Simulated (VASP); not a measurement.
# CaGaSnH (P3m1) in VASP: a series of runs

The runs below take CaGaSnH through single point, with LDA, PBEsol.

All numbers are computed with VASP 6.6.1; they aren't measurements. Logs are shortened: lines on timing, memory, paths and dates and some standing lists are left out, and cuts for length are marked.

### Step 1. The cell of the first run

It takes space group P3m1 (No. 156, trigonal). Conventional cell: a = 4.435 Å, b = 4.435 Å, c = 4.950 Å, α = 90.00°, β = 90.00°, γ = 120.00°. Ca (site symmetry 3m) is surrounded by 3 H at 2.57 Å. Around Ga (site symmetry 3m) lie 1 H at 1.69 Å. Around Sn (site symmetry 3m) lie 3 Ga at 2.72 Å. H (site symmetry 3m) is surrounded by 1 Ga at 1.69 Å.

### Step 2. Single point, LDA (functional LDA, strained and moved within the space group)

INCAR

```
SYSTEM = CaGaSnH
PREC = Accurate
ENCUT = 520
EDIFF = 1E-6
ISMEAR = 0
SIGMA = 0.05
LREAL = .False.
LASPH = .True.
NELM = 100
ALGO = Normal
ISIF = 2
LWAVE = .False.
LCHARG = .True.
GGA = CA
LELF = .True.
LVHAR = .True.
NBANDS = 27
```

KPOINTS

```
Automatic mesh
0
Gamma
  9 9 8
  0 0 0
```

POSCAR

```
CaGaSnH
1.0
    4.4352769690      0.0000000000      0.0000000000
   -2.2176384845      3.8410625280      0.0000000000
    0.0000000000      0.0000000000      4.9501149180
Ca Ga Sn H
1 1 1 1
Direct
    0.3333333333      0.6666666667     -0.0012866064
    0.0000000000      0.0000000000      0.6247759171
    0.6666666667      0.3333333333      0.4380093153
    0.0000000000      0.0000000000      0.9654013740
```

Potentials or basis: VASP PAW LDA potentials, release 64 (Ca_sv, Ga_d, Sn_d, H).

Run with:

```console
$ cat potpaw_LDA.64/Ca_sv/POTCAR potpaw_LDA.64/Ga_d/POTCAR potpaw_LDA.64/Sn_d/POTCAR potpaw_LDA.64/H/POTCAR > POTCAR
$ mpirun -np 1 vasp_std > vasp.out
```

OUTCAR:

```text
SYSTEM = CaGaSnH
   PREC = Accurate
   ENCUT = 520
   EDIFF = 1E-6
   ISMEAR = 0
   LREAL = .False.
   LASPH = .True.
   NELM = 100
   ISIF = 2
   GGA = CA

 ion  position               nearest neighbor table
   1  0.333  0.667  0.999-   3 3.36   3 3.36   3 3.36
   2  0.000  0.000  0.625-   4 1.69   3 2.72   3 2.72   3 2.72
   3  0.667  0.333  0.438-   2 2.72   2 2.72   2 2.72   1 3.36   1 3.36   1 3.36
   4  0.000  0.000  0.965-   2 1.69

  LATTYP: Found a hexagonal cell.
 ALAT       =     4.4352769690
 C/A-ratio  =     1.1160779705

  Lattice vectors:

 A1 = (   4.4352769690,   0.0000000000,   0.0000000000)
 A2 = (  -2.2176384845,   3.8410625280,   0.0000000000)
 A3 = (   0.0000000000,   0.0000000000,   4.9501149180)

Analysis of symmetry for initial positions (statically):
=====================================================================
 Subroutine PRICEL returns:
 Original cell was already a primitive cell.

 Routine SETGRP: Setting up the symmetry group for a
 hexagonal supercell.

 Subroutine GETGRP returns: Found  6 space group operations
 (whereof  6 operations were pure point group operations)
 out of a pool of 24 trial point group operations.

The static configuration has the point symmetry C_3v.

Analysis of symmetry for dynamics (positions and initial velocities):
=====================================================================
 Subroutine PRICEL returns:
 Original cell was already a primitive cell.

 Routine SETGRP: Setting up the symmetry group for a
 hexagonal supercell.

 Subroutine GETGRP returns: Found  6 space group operations
 (whereof  6 operations were pure point group operations)
 out of a pool of 24 trial point group operations.

The dynamic configuration has the point symmetry C_3v.

 Subroutine INISYM returns: Found  6 space group operations
 (whereof  6 operations are pure point group operations),
 and found     1 'primitive' translations

----------------------------------------------------------------------------------------

                                     Primitive cell

  volume of cell :      84.3310

  direct lattice vectors                    reciprocal lattice vectors
     4.435276969  0.000000000  0.000000000     0.225465063  0.130172315  0.000000000
    -2.217638485  3.841062528  0.000000000     0.000000000  0.260344629  0.000000000
     0.000000000  0.000000000  4.950114918     0.000000000  0.000000000  0.202015512

  length of vectors
     4.435276969  4.435276969  4.950114918     0.260344629  0.260344629  0.202015512

[... 87 lines left out ...]
   NSW    =      0    number of steps for IOM
   IBRION =     -1    ionic relax: 0-MD 1-quasi-New 2-CG
   NFREE  =      0    steps in history (QN), initial steepest desc. (CG)
   ISIF   =      2    stress and relaxation
   ISYM   =      2    0-nonsym 1-usesym 2-fastsym
   POTIM  = 0.5000    time-step for ionic-motion
   TEBEG  =    0.0;   TEEND  =   0.0 temperature during run
   PSTRESS=    0.0 pullay stress
   NELECT =      38.0000    total number of electrons
   NUPDOWN=      -1.0000    fix difference up-down
   EMIN   =  10.00;   EMAX   =-10.00  energy-range for DOS
   EFERMI =   0.00;   METHOD = LEGACY
   ISMEAR =     0;   SIGMA  =   0.05  broadening in eV -4-tet -1-fermi 0-gaus
   EFERMI_NEDOS =   21; number of points for ismear=-14 and -15
   IALGO  =     38    algorithm
   IMIX   =      4    mixing-type and parameters
     AMIX     =   0.40;   BMIX     =  1.00
     AMIX_MAG =   1.60;   BMIX_MAG =  1.00
  volume/ion in A,a.u.               =      21.08       142.27
  Fermi-wavevector in a.u.,A,eV,Ry     =   1.255086  2.371769 21.432461  1.575241
  Thomas-Fermi vector in A             =   2.388860
   LORBIT       =      0    0 simple, 1 ext, 2 COOP (PROOUT), +10 PAW based schemes
   GGA     = CA    functional components
   LHFCALC =     F    Hartree Fock is set to
   AEXX    =    0.0000 exact exchange contribution
   IVDW    =     0    specifies the selected vdW correction
   LEPSILON=     F    determine dielectric tensor
   LRPA    =     F    only Hartree local field effects (RPA)
 non-spin polarized calculation
 Gauss-broadening in eV      SIGMA  =   0.05
  energy-cutoff  :      520.00
  volume of cell :       84.33
 maximum number of plane-waves:      2286
 NGX is ok and might be reduce to    36
   NGX = 17   NGY = 17   NGZ = 19

 number of electron      38.0000000 magnetization

 Free energy of the ion-electron system (eV)
  ---------------------------------------------------
  ext. energy  EPLUGINS =         0.00000000
  ---------------------------------------------------
  free energy    TOTEN  =       -15.46485474 eV

  energy without entropy =      -15.46479385  energy(sigma->0) =      -15.46482430

 E-fermi :   4.9556     XC(G=0):  -9.8338

 val. band max:        4.9006356996   @ k =   0.0000   0.0000   0.5000
 cond. band min:       5.0337179229   @ k =   0.4444   0.0000   0.1250
 fundamental gap:      0.1330822232
 Fermi energy:         4.9556141649

 k-point     1 :       0.0000    0.0000    0.0000
  band No.  band energies     occupation
      1     -36.6564      2.00000
      2     -17.9912      2.00000
      3     -17.9315      2.00000
      4     -17.9315      2.00000
      5     -16.3465      2.00000
      6     -16.3465      2.00000
[... 709 lines left out ...]
     26       9.0904      0.00000
     27       9.6311      0.00000

 [... further k-points ...]

------------------------ aborting loop because EDIFF is reached ----------------------------------------

  FORCE on cell =-STRESS in cart. coord.  units (eV):
  Direction    XX          YY          ZZ          XY          YZ          ZX
  --------------------------------------------------------------------------------------
  -------------------------------------------------------------------------------------
  Total       -2.9881747     -2.9881747     -1.8785288      0.0000000      0.0000000      0.0000000
  in kB      -56.7713432    -56.7713432    -35.6895480      0.0000000      0.0000000      0.0000000
  external PRESSURE =     -49.7440782 kB  Pullay stress =       0.0000000 kB

 VOLUME and BASIS-vectors are now :
 -----------------------------------------------------------------------------
  energy-cutoff  :      520.00
  volume of cell :       84.33
      direct lattice vectors                 reciprocal lattice vectors
     4.435276969  0.000000000  0.000000000     0.225465063  0.130172315  0.000000000
    -2.217638485  3.841062528  0.000000000     0.000000000  0.260344629  0.000000000
     0.000000000  0.000000000  4.950114918     0.000000000  0.000000000  0.202015512

 POSITION                                       TOTAL-FORCE (eV/Angst)
 -----------------------------------------------------------------------------------
     -0.00000      2.56071      4.94375        -0.000000     -0.000000     -0.059671
      0.00000      0.00000      3.09271         0.000000      0.000000     -0.467475
      2.21764      1.28035      2.16820         0.000000      0.000000      0.409326
      0.00000      0.00000      4.77885         0.000000      0.000000      0.117821
 -----------------------------------------------------------------------------------
    total drift:                                0.000000     -0.000000     -0.000354

  FREE ENERGIE OF THE ION-ELECTRON SYSTEM (eV)
  ---------------------------------------------------
  free  energy   TOTEN  =       -15.4648547445 eV

  energy  without entropy=      -15.4647938482  energy(sigma->0) =      -15.46482430
```

stdout:

```text
POSCAR found type information on POSCAR CaGaSnH
 POSCAR found :  4 types and       4 ions
 scaLAPACK will be used
 LDA part: xc-table for (Slater(with rela. corr.)+CA(PZ))
 , standard interpolation
 POSCAR, INCAR and KPOINTS ok, starting setup
 FFT: planning ... GRIDC
 FFT: planning ... GRID_SOFT
 FFT: planning ... GRID
 WAVECAR not read
 entering main loop
```

It took 2.4 min on 1 thread of Intel Xeon Platinum 8488C (Sapphire Rapids), shared host; peak memory 0.33 GiB.

Results:

```
Free energy            : -15.4649 eV
Pressure               : -5.0 GPa
Largest force          : 0.467 eV/Å
Band gap on the k mesh : 0.13 eV, indirect (least direct gap 0.46 eV)
```

Forces in eV/Å, atoms in the order of the input:
```
Ca   0.000  0.000 -0.060
Ga   0.000  0.000 -0.467
Sn   0.000  0.000  0.409
H    0.000  0.000  0.118
```

Stress tensor (GPa, compression positive):
```
-5.68  0.00  0.00
 0.00 -5.68  0.00
 0.00  0.00 -3.57
```

Caveat: spin-orbit coupling is left out, which moves the levels of the heavy elements; an odd mesh through Γ misses points on the zone boundary, where band edges often lie.

### Step 3. Single point, PBEsol (functional PBEsol, strained and moved within the space group)

INCAR

```
PREC = Accurate ; ENCUT = 520
EDIFF = 1E-6 ; ISMEAR = 0
SIGMA = 0.05 ; LREAL = F
LASPH = T ; NELM = 100
ALGO = Normal ; ISIF = 2
LWAVE = F ; LCHARG = F
GGA = PS ; NBANDS = 27
```

KPOINTS

```
regular mesh
0
Gamma
  9 9 8
```

POSCAR

```
CaGaSnH
1.0
    4.4062908102      0.0000000000      0.0000000000
   -2.2031454051      3.8159597781      0.0000000000
    0.0000000000      0.0000000000      4.9917955990
Ca Ga Sn H
1 1 1 1
Direct
    0.3333333333      0.6666666667      0.0000000000
    0.0000000000      0.0000000000      0.6164000000
    0.6666666667      0.3333333333      0.4465000000
    0.0000000000      0.0000000000      0.9640000000
```

Potentials or basis: VASP PAW PBE potentials, release 64 (Ca_sv, Ga_d, Sn_d, H).

Run with:

```console
$ cat potpaw_PBE.64/Ca_sv/POTCAR potpaw_PBE.64/Ga_d/POTCAR potpaw_PBE.64/Sn_d/POTCAR potpaw_PBE.64/H/POTCAR > POTCAR
$ mpirun -np 1 vasp_std > vasp.out
```

Run time: 3.1 min. Hardware: 1 thread of AMD EPYC 7R43 (Zen 3), shared host; peak memory 0.32 GiB.

Results (log left out):

```
Free energy            : -14.6632 eV
Pressure               : -2.9 GPa
Largest force          : 0.120 eV/Å
Band gap on the k mesh : 0.20 eV, indirect (least direct gap 0.61 eV)
```

Forces on the atoms (eV/Å):
```
Ca   0.000  0.000 -0.035
Ga   0.000  0.000 -0.028
Sn   0.000  0.000  0.120
H    0.000  0.000 -0.057
```

Stress tensor (GPa, compression positive):
```
-3.02  0.00  0.00
 0.00 -3.02  0.00
 0.00  0.00 -2.61
```

Levels at points of the mesh, in eV from the valence-band top:
| k point | band 16 | band 17 | band 18 | band 19 | band 20 | band 21 | band 22 | band 23 |
| --- | --- | --- | --- | --- | --- | --- | --- | --- |
| (0.00, 0.00, 0.00) | -4.99 | -2.39 | -0.73 | -0.73 | 0.77 | 2.53 | 2.53 | 2.66 |
| (0.00, 0.00, 0.50) | -6.87 | -0.37 | 0.00 | 0.00 | 0.61 | 1.04 | 1.04 | 2.03 |

Caveat: the PAW data sets were made with another functional, which shifts forces and pressure a little; spin-orbit coupling is left out, which moves the levels of the heavy elements; an odd mesh through Γ misses points on the zone boundary, where band edges often lie.
